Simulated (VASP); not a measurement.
# Li2VO2 (P-3m1) in VASP: a series of runs

The runs below take Li2VO2 through single point, with r2SCAN.

Program: VASP 6.6.1. These are calculated values, not measurements. Logs are shortened: lines on timing, memory, paths and dates and some standing lists are left out, and cuts for length are marked.

**1. The cell of the first run**

It takes space group P-3m1 (No. 164, trigonal). The conventional cell has a = 3.190 Å, b = 3.190 Å, c = 5.155 Å, α = 90.00°, β = 90.00°, γ = 120.00°. Within 2.7 Å of Li (site symmetry 3m) lie 4 O at 1.95 to 2.05 Å and 3 Li at 2.31 Å and 3 V at 2.63 Å. V (site symmetry -3m) has 6 O at 2.21 Å and 6 Li at 2.63 Å within 2.9 Å. O (site symmetry 3m) has 4 Li at 1.95 to 2.05 Å and 3 V at 2.21 Å within 2.6 Å.

**2. Single point, r2SCAN, collinear spin, ferromagnetic start (9.09 Å³/atom)**

POSCAR

```
Li2VO2
1.0
    3.1904052641      0.0000000000      0.0000000000
   -1.5952026320      2.7629720071      0.0000000000
    0.0000000000      0.0000000000      5.1545307306
Li V O
2 1 2
Direct
    0.3333333333      0.6666666667      0.1356873792
    0.6666666667      0.3333333333      0.8643126208
    0.0000000000      0.0000000000      0.5000000000
    0.3333333333      0.6666666667      0.7375441106
    0.6666666667      0.3333333333      0.2624558894
```

INCAR.step1

```
PREC     = Accurate       # precision mode
ENCUT    = 520            # plane-wave cutoff, eV
ISMEAR   = 0              # smearing method
SIGMA    = 0.02           # smearing width, eV
LREAL    = F              # projectors in reciprocal space
LASPH    = T              # aspherical terms in the spheres
NELM     = 150            # most SCF steps
ISPIN    = 2              # spin polarisation
MAGMOM   = 0 0 2.51 0 0   # initial moments
LMAXMIX  = 4              # l up to which the mixer works
NBANDS   = 28             # bands
GGA      = PE             # functional
ALGO     = Normal         # electronic algorithm
EDIFF    = 1E-4           # SCF threshold, eV
LWAVE    = T              # write WAVECAR
LCHARG   = F              # write CHGCAR
```

INCAR.step2

```
PREC     = Accurate       # precision mode
ENCUT    = 520            # plane-wave cutoff, eV
EDIFF    = 1E-6           # SCF threshold, eV
ISMEAR   = 0              # smearing method
SIGMA    = 0.02           # smearing width, eV
LREAL    = F              # projectors in reciprocal space
LASPH    = T              # aspherical terms in the spheres
NELM     = 150            # most SCF steps
ALGO     = Normal         # electronic algorithm
ISIF     = 2              # what is computed and relaxed
LWAVE    = F              # write WAVECAR
LCHARG   = F              # write CHGCAR
ISPIN    = 2              # spin polarisation
MAGMOM   = 0 0 2.51 0 0   # initial moments
LORBIT   = 11             # projections on sites
LMAXMIX  = 4              # l up to which the mixer works
METAGGA  = R2SCAN         # meta-GGA
LMIXTAU  = T            
NBANDS   = 28             # bands
ISTART   = 1
```

KPOINTS

```
regular mesh
0
Gamma
  9 9 6
```

Potentials or basis: VASP PAW PBE potentials, release 64 (Li_sv, V_sv, O).

The run is started by

```sh
cat potpaw_PBE.64/Li_sv/POTCAR potpaw_PBE.64/V_sv/POTCAR potpaw_PBE.64/O/POTCAR > POTCAR
cp INCAR.step1 INCAR
mpirun -np 1 vasp_std > vasp.out
cp INCAR.step2 INCAR
mpirun -np 1 vasp_std > vasp.out
```

OUTCAR:

```text
PREC = Accurate
   ENCUT = 520
   EDIFF = 1E-6
   ISMEAR = 0
   LREAL = F
   LASPH = T
   NELM = 150
   ISIF = 2
   ISPIN = 2
   LORBIT = 11
   METAGGA = R2SCAN
   ISTART = 1

 ion  position               nearest neighbor table
   1  0.333  0.667  0.136-   5 1.95   5 1.95   5 1.95   4 2.05   2 2.31   2 2.31   2 2.31   3 2.63
                             3 2.63   3 2.63
   2  0.667  0.333  0.864-   4 1.95   4 1.95   4 1.95   5 2.05   1 2.31   1 2.31   1 2.31   3 2.63
                             3 2.63   3 2.63
   3  0.000  0.000  0.500-   4 2.21   5 2.21   4 2.21   5 2.21   5 2.21   4 2.21   1 2.63   2 2.63
                             1 2.63   2 2.63   1 2.63   2 2.63
   4  0.333  0.667  0.738-   2 1.95   2 1.95   2 1.95   1 2.05   3 2.21   3 2.21   3 2.21
   5  0.667  0.333  0.262-   1 1.95   1 1.95   1 1.95   2 2.05   3 2.21   3 2.21   3 2.21

  LATTYP: Found a hexagonal cell.
 ALAT       =     3.1904052641
 C/A-ratio  =     1.6156351008

  Lattice vectors:

 A1 = (   3.1904052641,   0.0000000000,   0.0000000000)
 A2 = (  -1.5952026320,   2.7629720071,   0.0000000000)
 A3 = (   0.0000000000,   0.0000000000,   5.1545307306)

Analysis of symmetry for initial positions (statically):
=====================================================================
 Subroutine PRICEL returns:
 Original cell was already a primitive cell.

 Routine SETGRP: Setting up the symmetry group for a
 hexagonal supercell.

 Subroutine GETGRP returns: Found 12 space group operations
 (whereof 12 operations were pure point group operations)
 out of a pool of 24 trial point group operations.

The static configuration has the point symmetry D_3d.

Analysis of symmetry for dynamics (positions and initial velocities):
=====================================================================
 Subroutine PRICEL returns:
 Original cell was already a primitive cell.

 Routine SETGRP: Setting up the symmetry group for a
 hexagonal supercell.

 Subroutine GETGRP returns: Found 12 space group operations
 (whereof 12 operations were pure point group operations)
 out of a pool of 24 trial point group operations.

The dynamic configuration has the point symmetry D_3d.

Analysis of structural, dynamic, and magnetic symmetry:
=====================================================================
 Subroutine PRICEL returns:
 Original cell was already a primitive cell.

 Routine SETGRP: Setting up the symmetry group for a
 hexagonal supercell.

 Subroutine GETGRP returns: Found 12 space group operations
 (whereof 12 operations were pure point group operations)
 out of a pool of 24 trial point group operations.

The overall configuration has the point symmetry D_3d.

 Subroutine INISYM returns: Found 12 space group operations
 (whereof 12 operations are pure point group operations),
[... 139 lines left out ...]

 number of electron      31.0000026 magnetization       3.0000005

 Free energy of the ion-electron system (eV)
  ---------------------------------------------------
  ext. energy  EPLUGINS =         0.00000000
  ---------------------------------------------------
  free energy    TOTEN  =       -41.12850665 eV

  energy without entropy =      -41.12850665  energy(sigma->0) =      -41.12850665

 E-fermi :   7.0070     XC(G=0): -11.5402

 val. band max:        6.8504032754   @ k =   0.2222   0.2222   0.5000
 cond. band min:       8.2687674913   @ k =   0.4444  -0.0000   0.0000
 fundamental gap:      1.4183642160
 Fermi energy:         7.0070225453

 spin component 1

 k-point     1 :       0.0000    0.0000    0.0000
  band No.  band energies     occupation
      1     -60.3830      1.00000
      2     -41.3405      1.00000
      3     -41.1844      1.00000
      4     -33.3073      1.00000
      5     -33.1951      1.00000
      6     -33.1950      1.00000
[... 709 lines left out ...]
     26      18.6484      0.00000
     27      21.5728      0.00000

 [... further k-points ...]

 spin component 2

 k-point     1 :       0.0000    0.0000    0.0000
  band No.  band energies     occupation
      1     -57.3151      1.00000
      2     -41.3399      1.00000
      3     -41.1835      1.00000
      4     -30.1584      1.00000
      5     -30.0701      1.00000
      6     -30.0699      1.00000
[... 709 lines left out ...]
     26      19.8940      0.00000
     27      22.6244      0.00000

 [... further k-points ...]

 [bands above 27 left out]

------------------------ aborting loop because EDIFF is reached ----------------------------------------

  FORCE on cell =-STRESS in cart. coord.  units (eV):
  Direction    XX          YY          ZZ          XY          YZ          ZX
  --------------------------------------------------------------------------------------
  -------------------------------------------------------------------------------------
  Total       -0.9087068     -0.9087068     -0.9708963     -0.0000000      0.0000000      0.0000000
  in kB      -32.0422398    -32.0422398    -34.2351286     -0.0000000      0.0000000      0.0000000
  external PRESSURE =     -32.7732027 kB  Pullay stress =       0.0000000 kB

 VOLUME and BASIS-vectors are now :
 -----------------------------------------------------------------------------
  energy-cutoff  :      520.00
  volume of cell :       45.44
      direct lattice vectors                 reciprocal lattice vectors
     3.190405264  0.000000000  0.000000000     0.313439804  0.180964555  0.000000000
    -1.595202632  2.762972007  0.000000000     0.000000000  0.361929110  0.000000000
     0.000000000  0.000000000  5.154530731     0.000000000  0.000000000  0.194004082

 POSITION                                       TOTAL-FORCE (eV/Angst)
 -----------------------------------------------------------------------------------
     -0.00000      1.84198      0.69940         0.000000      0.000000     -0.001460
      1.59520      0.92099      4.45513         0.000000      0.000000      0.001460
      0.00000      0.00000      2.57727         0.000000      0.000000      0.000000
     -0.00000      1.84198      3.80169         0.000000     -0.000000      0.058335
      1.59520      0.92099      1.35284        -0.000000      0.000000     -0.058335
 -----------------------------------------------------------------------------------
    total drift:                                0.000000     -0.000000      0.000000

  FREE ENERGIE OF THE ION-ELECTRON SYSTEM (eV)
  ---------------------------------------------------
  free  energy   TOTEN  =       -41.1285066485 eV

  energy  without entropy=      -41.1285066485  energy(sigma->0) =      -41.12850665

 total charge

# of ion       s       p       d       tot
------------------------------------------
    1        2.031   0.036   0.000   2.067
    2        2.031   0.036   0.000   2.067
    3        2.151   6.124   3.138  11.414
    4        1.542   3.520   0.000   5.062
    5        1.542   3.520   0.000   5.062
--------------------------------------------------
tot          9.298  13.235   3.138  25.671

 magnetization (x)

# of ion       s       p       d       tot
------------------------------------------
    1       -0.000   0.001   0.000   0.000
    2       -0.000   0.001   0.000   0.000
    3        0.023   0.014   2.603   2.640
    4        0.002   0.034   0.000   0.036
    5        0.002   0.034   0.000   0.036
--------------------------------------------------
tot          0.025   0.084   2.603   2.712
```

OUTCAR.step1:

```text
PREC = Accurate
   ENCUT = 520
   ISMEAR = 0
   LREAL = F
[... 1699 lines left out ...]
      1.59520      0.92099      4.45513         0.000000      0.000000     -0.045353
      0.00000      0.00000      2.57727        -0.000000      0.000000     -0.000000
     -0.00000      1.84198      3.80169        -0.000000     -0.000000     -0.039212
      1.59520      0.92099      1.35284         0.000000      0.000000      0.039212
 -----------------------------------------------------------------------------------
    total drift:                                0.000000      0.000000     -0.000000

  FREE ENERGIE OF THE ION-ELECTRON SYSTEM (eV)
  ---------------------------------------------------
  free  energy   TOTEN  =       -31.2475920965 eV

  energy  without entropy=      -31.2475920965  energy(sigma->0) =      -31.24759210
```

It took 3.3 min on 1 thread of Intel Xeon 6975P-C (Granite Rapids), shared host; peak memory 0.27 GiB.

What came out:

| Quantity | Value |
| --- | --- |
| Free energy | -41.1285 eV |
| Largest force | 0.058 eV/Å |
| Band gap on the k mesh | 1.42 eV (least direct gap 1.44 eV) |
| Net moment | 3.00 μB per cell |
| Site moments | Li +0.00; V +2.64; O +0.04 μB |
| Valence electrons inside the program's atomic spheres | Li 2.07; V 11.41; O 5.06 |

Forces in eV/Å, atoms in the order of the input:
```
Li   0.000  0.000 -0.001
Li   0.000  0.000  0.001
V    0.000  0.000  0.000
O    0.000  0.000  0.058
O    0.000  0.000 -0.058
```

Levels at points of the mesh, in eV from the valence-band top:
Spin up:
| k point | band 14 | band 15 | band 16 | band 17 | band 18 | band 19 | band 20 | band 21 |
| --- | --- | --- | --- | --- | --- | --- | --- | --- |
| (0.00, 0.00, 0.00) | -4.14 | -0.93 | -0.93 | -0.75 | 1.60 | 2.51 | 2.51 | 5.60 |
| (0.00, 0.00, 0.50) | -4.44 | -0.96 | -0.96 | -0.60 | 2.69 | 2.69 | 3.39 | 3.78 |
Spin down:
```
           k point  band 10  band 11  band 12  band 13  band 14  band 15  band 16  band 17  band 18  band 19
(0.00, 0.00, 0.00)    -5.32    -5.32    -4.16    -4.16    -4.04     2.30     2.98     2.98     3.12     3.75
(0.00, 0.00, 0.50)    -5.58    -5.18    -5.18    -4.36    -4.36     2.93     2.93     3.14     3.93     3.93
```

Caveat: the cutoff is under 1.25 times the usual one of these potentials, so pressure, stress and relaxed cells hold a basis-set (Pulay) error; the PAW data sets were made with another functional, which shifts forces and pressure a little. A k mesh can miss the band edges.

(Continued in part 2 of 2.)
